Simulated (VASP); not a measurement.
# Gap, carriers and strain in CdCl2

Wanted: where the band edges of CdCl2 lie, how heavy the carriers are and how strain moves the gap. The start is a computed cell from the Materials Project.

Calculated with VASP 6.6.1; LDA; plane waves and PAW (Cd, Cl), in the first sound run; inputs show where later runs differ.

## Step 1: Starting point

The structure is triclinic, space group P-1 (No. 2). The conventional cell has a = 3.858 Å, b = 3.858 Å, c = 6.217 Å, α = 83.27°, β = 84.05°, γ = 60.22°. Nearest to Cd lie 6 Cl at 2.65 to 2.66 Å. Cl has 3 Cd at 2.65 to 2.66 Å nearest. Farther neighbours and most contacts between anions are not listed.

Structure file:

```xyz
3
Lattice="3.8576 0.0000 0.0000 1.9162 3.3484 0.0000 0.6447 0.4711 6.1655" Properties=species:S:1:pos:R:3 pbc="T T T"
Cd    2.8869    1.6742    0.0000
Cl    4.8151    2.7886    1.4370
Cl    1.6034    1.0308    4.7285
```

## Step 2: Relaxation of the atoms

The cell is kept as given; the atoms are relaxed first, so that no residual force shifts the band edges.

INCAR

```
SYSTEM = CdCl2
PREC = Accurate
ENCUT = 400
EDIFF = 1E-06
NELM = 100
ISMEAR = 0
SIGMA = 0.02
LREAL = .FALSE.
ALGO = Normal
GGA = CA
NBANDS = 19
LORBIT = 11
LWAVE = .FALSE.
LCHARG = .FALSE.
KPAR = 4
IBRION = 2
NSW = 40
ISIF = 2
EDIFFG = -0.005
```

POSCAR

```
CdCl2
1.0
    3.8576180000      0.0000000000      0.0000000000
    1.9161800000      3.3483750000      0.0000000000
    0.6446740000      0.4710960000      6.1654530000
Cd Cl
1 2
Direct
    0.5000000000      0.5000000000      0.0000000000
    0.8118450000      0.8000380000      0.2330700000
    0.1881550000      0.1999620000      0.7669300000
```

KPOINTS

```
Automatic mesh
0
Gamma
8 8 6
0 0 0
```

The projector-augmented-wave data sets are Cd and Cl (LDA family, release 64).

Run with:

```sh
> mpirun -np 4 vasp_std
```

The program printed:

```text
[banner, memory and clock lines left out]
running    4 mpi-ranks, on    1 nodes
 distrk:  each k-point on    1 cores,    4 groups
 distr:  one band on    1 cores,    1 groups

 POSCAR found type information on POSCAR CdCl
 POSCAR found :  2 types and       3 ions
 LDA part: xc-table for (Slater(with rela. corr.)+CA(PZ))
 , standard interpolation
 POSCAR, INCAR and KPOINTS ok, starting setup
 FFT: planning ... GRIDC
 FFT: planning ... GRID_SOFT
 FFT: planning ... GRID
 WAVECAR not read
 entering main loop
       N       E                     dE             d eps       ncg     rms          rms(c)
DAV:   1     0.155533125832E+03    0.15553E+03   -0.10973E+04  7480   0.997E+02
DAV:   2    -0.363994884186E+00   -0.15590E+03   -0.15136E+03  9028   0.266E+02
DAV:   3    -0.969530256789E+01   -0.93313E+01   -0.93014E+01  8705   0.668E+01
DAV:   4    -0.979207216636E+01   -0.96770E-01   -0.96737E-01  9616   0.714E+00
DAV:   5    -0.979342442953E+01   -0.13523E-02   -0.13522E-02  9331   0.798E-01    0.797E+00
DAV:   6    -0.923350882051E+01    0.55992E+00   -0.95671E-01  8944   0.134E+01    0.659E+00
DAV:   7    -0.918381545024E+01    0.49693E-01   -0.27866E-01  8964   0.401E+00    0.312E+00
DAV:   8    -0.917686884403E+01    0.69466E-02   -0.62016E-02  8532   0.281E+00    0.524E-01
DAV:   9    -0.917566207531E+01    0.12068E-02   -0.78545E-03  8921   0.121E+00    0.196E-01
DAV:  10    -0.917564137334E+01    0.20702E-04   -0.64244E-04  9216   0.181E-01    0.343E-02
DAV:  11    -0.917562975953E+01    0.11614E-04   -0.88480E-05  8395   0.109E-01    0.217E-02
DAV:  12    -0.917563368470E+01   -0.39252E-05   -0.15543E-05  8085   0.321E-02    0.420E-03
DAV:  13    -0.917563366584E+01    0.18858E-07   -0.13643E-06  5219   0.150E-02
   1 F= -.91756337E+01 E0= -.91756337E+01  d E =-.917563E+01
 curvature:   0.00 expect dE= 0.000E+00 dE for cont linesearch  0.000E+00
 trial: gam= 0.00000 g(F)=  0.998E-02 g(S)=  0.000E+00 ort = 0.000E+00 (trialstep = 0.100E+01)
 search vector abs. value=  0.998E-02
 bond charge predicted
       N       E                     dE             d eps       ncg     rms          rms(c)
DAV:   1    -0.918146916731E+01   -0.58355E-02   -0.88173E-01  7448   0.439E+00    0.520E-01
DAV:   2    -0.918438807105E+01   -0.29189E-02   -0.32473E-02  8696   0.108E+00    0.167E-01
DAV:   3    -0.918430132591E+01    0.86745E-04   -0.27715E-04  9670   0.119E-01    0.113E-01
DAV:   4    -0.918426849357E+01    0.32832E-04   -0.39611E-04  8155   0.106E-01    0.305E-02
DAV:   5    -0.918426698033E+01    0.15132E-05   -0.61247E-05  8009   0.453E-02    0.143E-02
DAV:   6    -0.918426351268E+01    0.34676E-05   -0.85694E-06  8358   0.164E-02    0.460E-03
DAV:   7    -0.918426316281E+01    0.34987E-06   -0.35872E-06  7760   0.935E-03
   2 F= -.91842632E+01 E0= -.91842632E+01  d E =-.862950E-02
[...]
3 F= -.91936969E+01 E0= -.91936969E+01  d E =-.180633E-01
[...]
4 F= -.91937277E+01 E0= -.91937277E+01  d E =-.180941E-01
[...]
5 F= -.91937214E+01 E0= -.91937214E+01  d E =-.180877E-01
[...]
6 F= -.91937308E+01 E0= -.91937308E+01  d E =-.942448E-05
 trial-energy change:   -0.000009  1 .order   -0.000010   -0.000012   -0.000007
 step:   4.2524(harm=  4.2524)  dis= 0.00137  next Energy=    -9.193738 (dE=-0.162E-04)
 bond charge predicted
       N       E                     dE             d eps       ncg     rms          rms(c)
DAV:   1    -0.919372299658E+01    0.80141E-05   -0.48682E-03  7448   0.329E-01    0.341E-02
DAV:   2    -0.919373902032E+01   -0.16024E-04   -0.17800E-04  8848   0.807E-02    0.109E-02
DAV:   3    -0.919373858506E+01    0.43527E-06   -0.15222E-06  8773   0.899E-03
   7 F= -.91937386E+01 E0= -.91937386E+01  d E =-.172027E-04
 curvature:  -2.13 expect dE=-0.270E-05 dE for cont linesearch -0.551E-07
 trial: gam= 0.10882 g(F)=  0.127E-05 g(S)=  0.000E+00 ort = 0.444E-06 (trialstep = 0.207E+01)
 search vector abs. value=  0.146E-05
 reached required accuracy - stopping structural energy minimisation
```

It took 71 s on 4 MPI ranks of Intel Xeon 6975P-C (Granite Rapids), shared host; peak memory 1.2 GiB.

The logs omit lines about the potential files and the build; timing stands in the text.

From OUTCAR (step 2):

```text
ion  position               nearest neighbor table
   1  0.500  0.500  0.000-   2 2.65   3 2.65   3 2.65   2 2.65   2 2.66   3 2.66
   2  0.812  0.800  0.233-   1 2.65   1 2.65   1 2.66
   3  0.188  0.200  0.767-   1 2.65   1 2.65   1 2.66

  LATTYP: Found a triclinic cell.
 ALAT       =     3.8578959205
 B/A-ratio  =     2.4168050956
 C/A-ratio  =     4.4220188651
 COS(alpha) =     0.0009748485
 COS(beta)  =     0.6500702046
 COS(gamma) =     0.7493429965

 Subroutine GETGRP returns: Found  2 space group operations
 (whereof  2 operations were pure point group operations)

The static configuration has the point symmetry S_2 .

 Found    196 irreducible k-points:

   k-points           NKPTS =    196   k-points in BZ     NKDIM =    196   number of bands    NBANDS=     19

   dimension x,y,z NGX =    28 NGY =   28 NGZ =   42
   dimension x,y,z NGXF=    56 NGYF=   56 NGZF=   84

   ENCUT  =  400.0 eV  29.40 Ry    5.42 a.u.   6.29  6.29 10.14*2*pi/ulx,y,z

   NELECT =      26.0000    total number of electrons

 k-points in reciprocal lattice and weights: Automatic mesh
   0.00000000  0.00000000  0.00000000       0.003
   0.12500000  0.00000000  0.00000000       0.005
   0.25000000  0.00000000  0.00000000       0.005
   0.37500000  0.00000000 -0.00000000       0.005
   0.50000000  0.00000000  0.00000000       0.003
   0.00000000  0.12500000 -0.00000000       0.005
   0.12500000  0.12500000 -0.00000000       0.005
   0.25000000  0.12500000 -0.00000000       0.005
   0.37500000  0.12500000 -0.00000000       0.005
[...]
0.37500000  0.50000000  0.50000000       0.005
   0.50000000  0.50000000  0.50000000       0.003

 average (electrostatic) potential at core
       1 -41.0161       2 -98.4858       3 -98.4858

 E-fermi :  -0.8642

 k-point     1 :       0.0000    0.0000    0.0000
  band No.  band energies     occupation
    ...
      9      -1.7173      2.00000
     10      -1.6747      2.00000
     11      -1.2704      2.00000
     12      -1.1451      2.00000
     13      -1.0785      2.00000
     14       2.3893      0.00000
     15       4.9351      0.00000
     16       7.9030      0.00000
     17       7.9984      0.00000
     18       8.8264      0.00000
    ...

 k-point     2 :       0.1250    0.0000    0.0000
  band No.  band energies     occupation
    ...
      9      -2.1444      2.00000
     10      -1.8471      2.00000
     11      -1.4664      2.00000
     12      -1.2306      2.00000
     13      -1.0918      2.00000
     14       2.9169      0.00000
     15       5.4618      0.00000
     16       7.0978      0.00000
     17       8.2169      0.00000
     18       9.2251      0.00000
    ...

 k-point     3 :       0.2500    0.0000    0.0000
  band No.  band energies     occupation
    ...
      9      -2.8678      2.00000
     10      -2.1875      2.00000
     11      -2.1036      2.00000
     12      -1.2278      2.00000
     13      -1.0834      2.00000
     14       3.7722      0.00000
     15       5.8998      0.00000
     16       7.1032      0.00000
     17       8.6384      0.00000
     18       9.0506      0.00000
    ...

  Total       -1.0993152     -1.1344455     -0.5487026      0.0253607     -0.0001313     -0.0001890
  in kB      -22.1164034    -22.8231677    -11.0389893      0.5102144     -0.0026413     -0.0038016
  external PRESSURE =     -18.6595202 kB  Pullay stress =       0.0000000 kB

  energy-cutoff  :      400.00
  volume of cell :       79.64
      direct lattice vectors                 reciprocal lattice vectors
     3.857618000  0.000000000  0.000000000     0.259227326 -0.148348443 -0.015770254
     1.916180000  3.348375000  0.000000000     0.000000000  0.298652331 -0.022819721
     0.644674000  0.471096000  6.165453000     0.000000000  0.000000000  0.162194084

 POSITION                                       TOTAL-FORCE (eV/Angst)
 -----------------------------------------------------------------------------------
      2.88690      1.67419      0.00000         0.000000      0.000000      0.000000
      4.81348      2.79081      1.38183        -0.002053      0.002241     -0.001983
      1.60500      1.02866      4.78363         0.002053     -0.002241      0.001983
 -----------------------------------------------------------------------------------
    total drift:                                0.000000      0.000000     -0.000000

  FREE ENERGIE OF THE ION-ELECTRON SYSTEM (eV)
  ---------------------------------------------------
  free  energy   TOTEN  =        -9.1937385851 eV

  energy  without entropy=       -9.1937385851  energy(sigma->0) =       -9.19373859

 reached required accuracy - stopping structural energy minimisation

 total charge
# of ion       s       p       d       tot
------------------------------------------
    1        0.349   0.258   9.606  10.213
    2        1.599   3.477   0.000   5.077
    3        1.599   3.477   0.000   5.077
--------------------------------------------------
tot          3.548   7.213   9.606  20.367

[... 3 further parts left out ...]
```

The gap is read on the k-mesh alone, so it is an upper bound where the band edges lie off the mesh. The run keeps the 2 symmetry operations of its start, so it cannot find a distortion of lower symmetry.

Step by step:

```
step  energy less that of the first step (eV)  largest force (eV/Å)
   1                                   0.0000                0.3216
   2                                  -0.0086                0.2352
   3                                  -0.0181                0.0150
   4                                  -0.0181                0.0061
   5                                  -0.0181                0.0089
   6                                  -0.0181                0.0058
   7                                  -0.0181                0.0036
```

The atoms that moved most (Å):

```
atom      dx      dy      dz  length
 Cl3   0.002  -0.002   0.055   0.055
 Cl2  -0.002   0.002  -0.055   0.055
```

Final coordinates:

```xyz
3
Lattice="3.8576 0.0000 0.0000 1.9162 3.3484 0.0000 0.6447 0.4711 6.1655" Properties=species:S:1:pos:R:3 pbc="T T T"
Cd    2.8869    1.6742    0.0000
Cl    4.8135    2.7908    1.3818
Cl    1.6050    1.0287    4.7836
```

This step gave:

| Quantity | Value |
| --- | --- |
| SCF cycles | 41 |
| electrons | 26 |
| bands | 19 |
| irreducible k-points | 196 |
| symmetry operations | 2 |
| free energy (TOTEN) | -9.194 eV |
| Fermi energy | -0.8642 eV |
| pressure | -1.866 GPa |
| metallic | no |
| valence top at k | 0.25, 0.5, 0.3333 |
| conduction bottom at k | 0, 0, 0 |
| least direct gap at k | 0, 0, 0 |
| gap on the k-mesh | 3.405 eV |
| least direct gap on the k-mesh | 3.468 eV |

The relaxation ends 6.0 meV an atom lower, with a largest force of 0.0036 eV/Å.

## Step 3: Bands on a dense mesh

A dense even mesh and a path are solved together, since either alone can miss a band edge.

INCAR: that of step 2 with these lines changed.

```diff
@@ -10,3 +10,3 @@
 GGA = CA
-NBANDS = 19
+NBANDS = 26
 LORBIT = 11
@@ -15,5 +15,2 @@
 KPAR = 4
-IBRION = 2
-NSW = 40
 ISIF = 2
-EDIFFG = -0.005
```

POSCAR

```
CdCl2
1.0
    3.8576180000      0.0000000000      0.0000000000
    1.9161800000      3.3483750000      0.0000000000
    0.6446740000      0.4710960000      6.1654530000
Cd Cl
1 2
Direct
    0.5000000000      0.5000000000      0.0000000000
    0.8119801272      0.8019492621      0.2241240807
    0.1880198728      0.1980507379      0.7758759193
```

KPOINTS

```
Automatic mesh
0
Gamma
12 12 6
0 0 0
```

KPOINTS_OPT

```
Line mode
24
Line-mode
Reciprocal
  0.00000000   0.00000000   0.50000000 X
  0.00000000   0.00000000   0.00000000 GAMMA

  0.00000000   0.00000000   0.00000000 GAMMA
  0.50000000   0.00000000   0.00000000 Y

  0.50000000   0.00000000   0.50000000 L
  0.00000000   0.00000000   0.00000000 GAMMA

  0.00000000   0.00000000   0.00000000 GAMMA
  0.00000000   0.50000000   0.00000000 Z

  0.00000000   0.50000000   0.50000000 N
  0.00000000   0.00000000   0.00000000 GAMMA

  0.00000000   0.00000000   0.00000000 GAMMA
  0.50000000   0.50000000   0.00000000 M

  0.50000000   0.50000000   0.50000000 R
  0.00000000   0.00000000   0.00000000 GAMMA
```

Run with:

```sh
> mpirun -np 4 vasp_std
```

The program printed:

```text
[... set-up lines as in an earlier step ...]
 entering main loop
       N       E                     dE             d eps       ncg     rms          rms(c)
DAV:   1     0.155471130204E+03    0.15547E+03   -0.10489E+04 22736   0.729E+02
DAV:   2    -0.815780024943E+00   -0.15629E+03   -0.14899E+03 27416   0.214E+02
DAV:   3    -0.971177965556E+01   -0.88960E+01   -0.88552E+01 27960   0.525E+01
DAV:   4    -0.978991475471E+01   -0.78135E-01   -0.78112E-01 28032   0.501E+00
DAV:   5    -0.979109365975E+01   -0.11789E-02   -0.11788E-02 28466   0.610E-01    0.861E+00
DAV:   6    -0.925353075613E+01    0.53756E+00   -0.64625E-01 26946   0.986E+00    0.697E+00
DAV:   7    -0.920084173823E+01    0.52689E-01   -0.21956E-01 27794   0.292E+00    0.308E+00
DAV:   8    -0.919435763753E+01    0.64841E-02   -0.49230E-02 27504   0.197E+00    0.525E-01
DAV:   9    -0.919378222096E+01    0.57542E-03   -0.44107E-03 28056   0.767E-01    0.215E-01
DAV:  10    -0.919373822026E+01    0.44001E-04   -0.37064E-04 27292   0.128E-01    0.424E-02
DAV:  11    -0.919373403804E+01    0.41822E-05   -0.11175E-04 27776   0.987E-02    0.292E-02
DAV:  12    -0.919373438083E+01   -0.34279E-06   -0.13122E-05 26908   0.243E-02    0.798E-03
DAV:  13    -0.919373457845E+01   -0.19762E-06   -0.16806E-06 26020   0.119E-02
   1 F= -.91937346E+01 E0= -.91937346E+01  d E =-.218067E-32
 Start KPOINTS_OPT (optional k-point list driver)
k-point batch [1-168\168]
       N       E                     dE             ncg
DAV:   1     0.133111386197E+05   -0.54830E+05     8792
DAV:   2    -0.131130992188E+05   -0.26424E+05    10492
DAV:   3    -0.146341173150E+05   -0.15210E+04    10540
DAV:   4    -0.146477592370E+05   -0.13642E+02    10844
DAV:   5    -0.146479636935E+05   -0.20446E+00    10794
DAV:   6    -0.146479678563E+05   -0.41627E-02    10794
DAV:   7    -0.146479679533E+05   -0.96998E-04    10726
DAV:   8    -0.146479679553E+05   -0.20400E-05     8208
DAV:   9    -0.146479679556E+05   -0.31486E-06     6874
```

Wall time 68 s (4 MPI ranks); peak memory 3.3 GiB.

From OUTCAR (step 3):

```text
The static configuration has the point symmetry S_2 .

 Found    436 irreducible k-points:

   k-points           NKPTS =    436   k-points in BZ     NKDIM =    436   number of bands    NBANDS=     26

   NELECT =      26.0000    total number of electrons

 E-fermi :  -0.8490

 k-point     1 :       0.0000    0.0000    0.0000
  band No.  band energies     occupation
    ...
      9      -1.7172      2.00000
     10      -1.6746      2.00000
     11      -1.2704      2.00000
     12      -1.1450      2.00000
     13      -1.0785      2.00000
     14       2.3892      0.00000
     15       4.9351      0.00000
     16       7.9030      0.00000
     17       7.9984      0.00000
     18       8.8266      0.00000
    ...

 k-point     2 :       0.0833    0.0000   -0.0000
  band No.  band energies     occupation
    ...
      9      -1.9168      2.00000
     10      -1.7686      2.00000
     11      -1.3178      2.00000
     12      -1.2195      2.00000
     13      -1.0914      2.00000
     14       2.6445      0.00000
     15       5.1872      0.00000
     16       7.4424      0.00000
     17       8.0854      0.00000
     18       9.1133      0.00000
    ...

  Total       -1.0935312     -1.1278649     -0.5418551      0.0257521     -0.0007616      0.0005123
  in kB      -22.0000399    -22.6907774    -10.9012280      0.5180902     -0.0153213      0.0103064
  external PRESSURE =     -18.5306818 kB  Pullay stress =       0.0000000 kB

 POSITION                                       TOTAL-FORCE (eV/Angst)
 -----------------------------------------------------------------------------------
      2.88690      1.67419      0.00000        -0.000000     -0.000000      0.000000
      4.81348      2.79081      1.38183        -0.002151      0.002321     -0.001742
      1.60500      1.02866      4.78363         0.002151     -0.002321      0.001742
 -----------------------------------------------------------------------------------
    total drift:                                0.000000      0.000000      0.000000

  FREE ENERGIE OF THE ION-ELECTRON SYSTEM (eV)
  ---------------------------------------------------
  free  energy   TOTEN  =        -9.1937345785 eV

  energy  without entropy=       -9.1937345785  energy(sigma->0) =       -9.19373458

[... 6 parts as in an earlier step ...]

[... 7 further parts left out ...]
```

Numbers from this step:

```
SCF cycles                        : 13
bands                             : 26
irreducible k-points              : 436
Fermi energy                      : -0.849 eV
pressure                          : -1.853 GPa
least gap on mesh and path        : 3.399 eV
least direct gap on mesh and path : 3.468 eV
valence top at k                  : 0.25, 0.4167, 0.1667
```

Electronic bands along the path, in eV, zero at the valence-band top; v1 is the highest filled band, c1 the lowest empty one:

```
          point     v4     v3     v2     v1    c1    c2    c3    c4
              X  -0.75  -0.68  -0.09  -0.04  4.27  5.80  8.91  8.92
0.48 of the way  -0.70  -0.67  -0.08  -0.08  3.85  5.89  8.91  8.95
              Γ  -0.66  -0.26  -0.14  -0.07  3.40  5.95  8.91  9.01
0.52 of the way  -1.21  -1.14  -0.22  -0.07  4.83  6.90  8.21  9.67
              Y  -1.65  -1.49  -0.31  -0.07  4.84  6.99  9.02  9.66
      jump to L  -1.62  -1.10  -0.18  -0.08  4.59  6.66  9.39  9.39
0.48 of the way  -1.21  -1.10  -0.18  -0.09  4.91  6.57  8.40  9.64
              Γ  -0.66  -0.26  -0.14  -0.07  3.40  5.95  8.91  9.01
0.52 of the way  -1.22  -1.14  -0.23  -0.07  4.83  6.93  8.20  9.67
              Z  -1.66  -1.46  -0.36  -0.06  4.84  7.04  9.06  9.66
      jump to N  -1.62  -1.13  -0.16  -0.06  4.57  6.62  9.37  9.41
0.48 of the way  -1.21  -1.09  -0.16  -0.09  4.89  6.58  8.37  9.64
              Γ  -0.66  -0.26  -0.14  -0.07  3.40  5.95  8.91  9.01
0.48 of the way  -1.17  -0.98  -0.13  -0.08  4.68  6.74  8.06  9.56
              M  -1.70  -1.46  -0.05  -0.03  4.65  6.67  8.63  9.54
      jump to R  -1.61  -1.11  -0.40  -0.18  4.73  7.04  8.96  9.79
0.52 of the way  -1.11  -1.00  -0.35  -0.15  4.66  7.09  8.02  9.53
              Γ  -0.66  -0.26  -0.14  -0.07  3.40  5.95  8.91  9.01
```

Of the projections kept (Cd, Cl), the largest for each band there; the rest of the weight can lie on other orbitals:

```
point       v4       v3       v2       v1       c1       c2       c3       c4
    X  Cl 0.97  Cl 0.97  Cl 0.85  Cl 0.85  Cl 0.53  Cd 0.57  Cd 0.93  Cd 0.93
    Γ  Cl 0.97  Cl 0.99  Cl 0.85  Cl 0.85  Cd 0.52  Cd 0.70  Cd 0.92  Cd 0.92
    Y  Cl 0.93  Cl 0.95  Cl 0.88  Cl 0.87  Cd 0.63  Cd 0.58  Cd 0.54  Cd 0.66
    L  Cl 0.93  Cl 0.95  Cl 0.88  Cl 0.88  Cd 0.64  Cd 0.53  Cd 0.77  Cd 0.83
    Γ  Cl 0.97  Cl 0.99  Cl 0.85  Cl 0.85  Cd 0.52  Cd 0.70  Cd 0.92  Cd 0.92
    Z  Cl 0.93  Cl 0.95  Cl 0.88  Cl 0.87  Cd 0.63  Cd 0.57  Cd 0.54  Cd 0.68
```

At this level the gap is 3.40 eV. At -1.9 GPa the cell is away from the equilibrium volume of this level: left free, it would shrink.

(Part 1 of 11 ends here.)

[Lines on the potential files, build, host, timing and source positions are cut from VASP's logs without a mark.]

[Logs are printed without paths, hosts, clocks, repeated set-up lines and the standing remarks that a program may print on its own settings, such as how far it seeks lower states.]

[Hosts, paths, dates, database ids (printed as entryN), source tags and the programs' standing remarks are cut or masked in the printed files.]

[In band tables of VASP the shares of atoms and orbitals are scaled to a sum of 1 inside the atoms' spheres.]
